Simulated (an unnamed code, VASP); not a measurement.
# Cross-check of CO2 between VASP and the unnamed code, part 2 of 2

Wanted: the spread between two codes on one cell, functional and k mesh. The cell is taken from a series of runs on this material, whose earlier steps may have relaxed, scaled, displaced or heated it; both programs get it as it stands.

VASP 6.6.1 and the unnamed code.

So far: Starting point; the unnamed code: G0W0 gap, PBE.

**3. VASP: G0W0 gap, PBE**

Level of this step: G0W0 on PBE; plane waves and PAW (C_GW, O_GW) (VASP).

The same cell, functional and mesh now go to VASP, with its own data sets.

Lines of VASP's logs that name or quote its potential files are left out.

The run reads the wave functions of an earlier VASP run, which isn't shown here.

The input, INCAR:

```
SYSTEM = CO2
PREC = Accurate
ENCUT = 440
ISMEAR = 0
SIGMA = 0.01
LREAL = .FALSE.
GGA = PE
NBANDS = 656
ALGO = EVGW0
NELMGW = 1
ENCUTGW = 140
NOMEGA = 64
PRECFOCK = Fast
NBANDSGW = 40
LWAVE = .FALSE.
LCHARG = .FALSE.
```

The input, POSCAR:

```
CO2
1.0
    5.3321610816      0.0000000000      0.0000000000
    0.0000000000      5.3321610816      0.0000000000
    0.0000000000      0.0000000000      5.3321610816
C O
4 8
Direct
    0.0000000000      0.0000000000      0.0000000000
    0.5000000000      0.0000000000      0.5000000000
    0.5000000000      0.5000000000      0.0000000000
    0.0000000000      0.5000000000      0.5000000000
    0.1263094351      0.1263094351      0.1263094351
    0.3736905649      0.8736905649      0.6263094351
    0.6263094351      0.3736905649      0.8736905649
    0.8736905649      0.6263094351      0.3736905649
    0.8736905649      0.8736905649      0.8736905649
    0.6263094351      0.1263094351      0.3736905649
    0.3736905649      0.6263094351      0.1263094351
    0.1263094351      0.3736905649      0.6263094351
```

The input, KPOINTS:

```
Automatic mesh
0
Gamma
2 2 2
0 0 0
```

Potentials, in the order of the species: C_GW and O_GW (PBE family, release 64).

The run is started by

```sh
$ export OMP_NUM_THREADS=4
$ mpirun -np 1 vasp_std
```

Numbers of over 12 decimals in the logs are rounded to 6 here.

The program printed:

```text
[banner, memory and clock lines left out]
running    1 mpi-ranks, on    1 nodes
 distrk:  each k-point on    1 cores,    1 groups
 distr:  one band on    1 cores,    1 groups
 Offloading initialized ...    1 GPUs detected
 POSCAR found type information on POSCAR C O
 POSCAR found :  2 types and      12 ions
|                                                                             |
|           W    W    AA    RRRRR   N    N  II  N    N   GGGG   !!!           |
|           W    W   A  A   R    R  NN   N  II  NN   N  G    G  !!!           |
|           W    W  A    A  R    R  N N  N  II  N N  N  G       !!!           |
|           W WW W  AAAAAA  RRRRR   N  N N  II  N  N N  G  GGG   !            |
|           WW  WW  A    A  R   R   N   NN  II  N   NN  G    G                |
|           W    W  A    A  R    R  N    N  II  N    N   GGGG   !!!           |
|                                                                             |
|     The default for ENCUTGWSOFT is different in this version of VASP.       |
|     please manually set ENCUTGWSOFT =140 in the INCAR file.                 |
|                                                                             |

 LDA part: xc-table for (Slater+PW92), standard interpolation
 found WAVECAR, reading the header
 POSCAR, INCAR and KPOINTS ok, starting setup
 FFT: planning ... GRIDC
 FFT: planning ... GRID_SOFT
 FFT: planning ... GRID
 reading WAVECAR
 the WAVECAR file was read successfully
 initial charge from wavefunction

 The Fermi energy was updated, please check that it is located mid-gap
 values below the HOMO (VB) or above the LUMO (CB) will cause erroneous energies
 E-fermi :   0.8283

 calculate exact exchange contribution
 the WAVEDER file was read successfully
energies w=
    0.000    0.000    0.630    0.000    1.259    0.000    1.885    0.000
    2.507    0.000    3.123    0.000    3.734    0.000    4.337    0.000
    4.932    0.000    5.520    0.000    6.100    0.000    6.671    0.000
    7.235    0.000    7.791    0.000    8.340    0.000    8.883    0.000
    9.420    0.000    9.952    0.000   10.480    0.000   11.006    0.000
   11.529    0.000   12.051    0.000   12.574    0.000   13.098    0.000
   13.626    0.000   14.157    0.000   14.694    0.000   15.238    0.000
   15.791    0.000   16.355    0.000   16.931    0.000   17.522    0.000
   18.130    0.000   18.758    0.000   19.409    0.000   20.085    0.000
   20.790    0.000   21.530    0.000   22.307    0.000   23.128    0.000
   24.000    0.000   24.929    0.000   25.923    0.000   26.993    0.000
   28.151    0.000   29.411    0.000   30.792    0.000   32.313    0.000
   34.001    0.000   35.889    0.000   38.020    0.000   40.444    0.000
   43.233    0.000   46.478    0.000   50.305    0.000   54.886    0.000
   60.472    0.000   67.430    0.000   76.334    0.000   88.121    0.000
  104.442    0.000  128.494    0.000  167.391    0.000  240.813    0.000
 responsefunction array rank=     587
 LDA part: xc-table for (Slater+PW92), standard interpolation

 allocating  64 responsefunctions rank=   587
 shmem allocating  64 responsefunctions rank=   587
 response function shared by NCSHMEM nodes    1
 Doing            64  frequencies on each core in blocks of            64
NQ=   1    0.0000    0.0000    0.0000,
|.........|.........|.........|.........|.........|.........|.........|.........
 performed        529000 updates of chi_q(r,r)
 total number of BLAS operations       1459.34 Gflops
NQ=   2    0.5000    0.0000    0.0000,
|.........|.........|.........|.........|.........|.........|.........|.........
 performed       1268000 updates of chi_q(r,r)
 total number of BLAS operations       3490.40 Gflops
NQ=   3    0.5000    0.5000    0.0000,
|.........|.........|.........|.........|.........|.........|.........|.........
 performed       2007000 updates of chi_q(r,r)
 total number of BLAS operations       5292.61 Gflops
NQ=   4    0.5000    0.5000    0.5000,
|.........|.........|.........|.........|.........|.........|.........|.........
 performed       2536000 updates of chi_q(r,r)
 total number of BLAS operations       6583.11 Gflops
 resolving degeneracies of screened two electron integrals

 calculate QP shifts <psi_nk| G(iteration)W_0 |psi_nk>: iteration 1
 entering main loop
```

From OUTCAR (step 3):

```text
ion  position               nearest neighbor table
   1  0.000  0.000  0.000-   5 1.17   9 1.17
   2  0.500  0.000  0.500-   6 1.17  10 1.17
   3  0.500  0.500  0.000-   7 1.17  11 1.17
   4  0.000  0.500  0.500-   8 1.17  12 1.17
   5  0.126  0.126  0.126-   1 1.17
   6  0.374  0.874  0.626-   2 1.17
   7  0.626  0.374  0.874-   3 1.17
   8  0.874  0.626  0.374-   4 1.17
   9  0.874  0.874  0.874-   1 1.17
  10  0.626  0.126  0.374-   2 1.17
  11  0.374  0.626  0.126-   3 1.17
  12  0.126  0.374  0.626-   4 1.17

  LATTYP: Found a simple cubic cell.
 ALAT       =     5.3321610816

 Subroutine GETGRP returns: Found 24 space group operations
 (whereof  6 operations were pure point group operations)

The static configuration has the point symmetry S_6 .
 The point group associated with its full space group is T_h .

 Found      4 irreducible k-points:

   k-points           NKPTS =      4   k-points in BZ     NKDIM =      8   number of bands    NBANDS=    656

   dimension x,y,z NGX =    36 NGY =   36 NGZ =   36
   dimension x,y,z NGXF=    72 NGYF=   72 NGZF=   72

   ENCUT  =  440.0 eV  32.34 Ry    5.69 a.u.   9.12  9.12  9.12*2*pi/ulx,y,z

   NELECT =      64.0000    total number of electrons

  energy-cutoff  :      440.00
  volume of cell :      151.60
      direct lattice vectors                 reciprocal lattice vectors
     5.332161082  0.000000000  0.000000000     0.187541221  0.000000000  0.000000000
     0.000000000  5.332161082  0.000000000     0.000000000  0.187541221  0.000000000
     0.000000000  0.000000000  5.332161082     0.000000000  0.000000000  0.187541221

 k-points in reciprocal lattice and weights: Automatic mesh
   0.00000000  0.00000000  0.00000000       0.125
   0.50000000  0.00000000  0.00000000       0.375
   0.50000000  0.50000000  0.00000000       0.375
   0.50000000  0.50000000  0.50000000       0.125

 E-fermi :   0.8283

 QP shifts <psi_nk| G(iteration)W_0 |psi_nk>: iteration 1
 for sc-GW calculations column KS-energies equals QP-energies in previous step
 and V_xc(KS)=  KS-energies - (<T + V_ion + V_H > + <T+V_H+V_ion>^1  + <V_x>^1)
 k-point   1 :       0.0000    0.0000    0.0000
  band No.  KS-energies  QP-energies   sigma(KS)   V_xc(KS)     V^pw_x(r,r')   Z            occupation Imag(sigma)
    ...
     29      -2.9284      -4.9850     -21.9444     -19.4084     -24.8140       0.8110       2.0000       0.0450
     30      -2.9284      -4.9850     -21.9444     -19.4084     -24.8140       0.8110       2.0000       0.0450
     31      -2.6492      -4.6366     -22.3083     -19.8545     -25.1609       0.8099       2.0000       0.0437
     32      -2.6492      -4.6366     -22.3083     -19.8545     -25.1609       0.8099       2.0000       0.0437
     33       4.3058       5.8075      -9.3529     -11.0866      -6.0718       0.8662       0.0000      -0.0485
     34       5.1741       8.0264     -12.8755     -16.3222     -10.0017       0.8275       0.0000      -0.0589
     35       5.1741       8.0264     -12.8755     -16.3222     -10.0017       0.8275       0.0000      -0.0589
     36       5.1741       8.0264     -12.8755     -16.3222     -10.0017       0.8275       0.0000      -0.0589
    ...

 k-point   2 :       0.5000    0.0000    0.0000
  band No.  KS-energies  QP-energies   sigma(KS)   V_xc(KS)     V^pw_x(r,r')   Z            occupation Imag(sigma)
    ...
     29      -3.0696      -5.1523     -21.8046     -19.2349     -24.6956       0.8105       2.0000       0.0459
     30      -3.0696      -5.1523     -21.8046     -19.2349     -24.6956       0.8105       2.0000       0.0459
     31      -2.7427      -4.7508     -22.2131     -19.7356     -25.0771       0.8105       2.0000       0.0443
     32      -2.7427      -4.7508     -22.2131     -19.7356     -25.0771       0.8105       2.0000       0.0443
     33       5.1103       7.8443     -12.3323     -15.6150      -9.3489       0.8329       0.0000      -0.0588
     34       5.1103       7.8443     -12.3323     -15.6150      -9.3489       0.8329       0.0000      -0.0588
     35       5.4191       8.2396     -12.6082     -16.0151      -9.5513       0.8279       0.0000      -0.0640
     36       5.4191       8.2396     -12.6082     -16.0151      -9.5513       0.8279       0.0000      -0.0640
    ...

 k-point   3 :       0.5000    0.5000    0.0000
  band No.  KS-energies  QP-energies   sigma(KS)   V_xc(KS)     V^pw_x(r,r')   Z            occupation Imag(sigma)
    ...
     29      -3.0212      -5.0945     -21.8611     -19.3059     -24.7522       0.8114       2.0000       0.0459
     30      -3.0212      -5.0945     -21.8611     -19.3059     -24.7522       0.8114       2.0000       0.0459
     31      -3.0212      -5.0945     -21.8611     -19.3059     -24.7522       0.8114       2.0000       0.0459
     32      -3.0212      -5.0945     -21.8611     -19.3059     -24.7522       0.8114       2.0000       0.0459
     33       5.1129       7.8231     -12.3070     -15.5615      -9.3300       0.8327       0.0000      -0.0582
     34       5.1129       7.8231     -12.3070     -15.5615      -9.3300       0.8327       0.0000      -0.0582
     35       5.1129       7.8231     -12.3070     -15.5615      -9.3300       0.8327       0.0000      -0.0582
     36       5.1129       7.8231     -12.3070     -15.5615      -9.3300       0.8327       0.0000      -0.0582
    ...

 k-point   4 :       0.5000    0.5000    0.5000
  band No.  KS-energies  QP-energies   sigma(KS)   V_xc(KS)     V^pw_x(r,r')   Z            occupation Imag(sigma)
    ...
     29      -3.0929      -5.1867     -21.6826     -19.0998     -24.5558       0.8107       2.0000       0.0457
     30      -3.0929      -5.1867     -21.6826     -19.0998     -24.5558       0.8107       2.0000       0.0457
     31      -3.0929      -5.1867     -21.6826     -19.0998     -24.5558       0.8107       2.0000       0.0457
     32      -3.0929      -5.1867     -21.6826     -19.0998     -24.5558       0.8107       2.0000       0.0457
     33       5.0842       7.9129     -12.7682     -16.1763      -9.9054       0.8300       0.0000      -0.0573
     34       5.0842       7.9129     -12.7682     -16.1763      -9.9054       0.8300       0.0000      -0.0573
     35       5.0842       7.9129     -12.7682     -16.1763      -9.9054       0.8300       0.0000      -0.0573
     36       5.0842       7.9129     -12.7682     -16.1763      -9.9054       0.8300       0.0000      -0.0573
    ...
```

**4. Side by side**

Known differences besides the potentials themselves: fixed occupations in the unnamed code, narrow Gaussian smearing in VASP; the cutoff is 420 eV in the unnamed code and 440 eV in VASP; VASP leaves aspherical gradient terms in its spheres out (LASPH is not set), the unnamed code keeps them; the unnamed code integrates over frequency by contour deformation, VASP on a grid of NOMEGA points; the unnamed code's G0W0 levels solve the quasiparticle equation, VASP's are linearised. Total energies have different zeros and are not compared.

Both answers:

| quantity | unnamed code | VASP | difference |
| --- | --- | --- | --- |
| G0W0 gap on the mesh (eV) | 10.51 | 10.44 | +0.07 |
| Kohn-Sham gap under it (eV) | 6.99 | 6.96 | +0.03 |

**5. Results**

* difference in G0W0 gap on the mesh (G0W0 gap, PBE): 0.070 eV

In words: The difference in G0W0 gap on the mesh is 0.070 eV (G0W0 gap, PBE). Such differences can come from data sets, numerical settings and the points named under the comparisons, not from the functional's error against experiment.

[Lines on the potential files, build, host, timing and source positions are cut from VASP's logs without a mark.]

[Logs are printed without paths, hosts, clocks, repeated set-up lines and the standing remarks that a program may print on its own settings, such as how far it seeks lower states.]

[Hosts, paths, dates, database ids (printed as entryN), source tags and the programs' standing remarks are cut or masked in the printed files.]

[VASP runs that did not converge can be left out without a line of their own.]
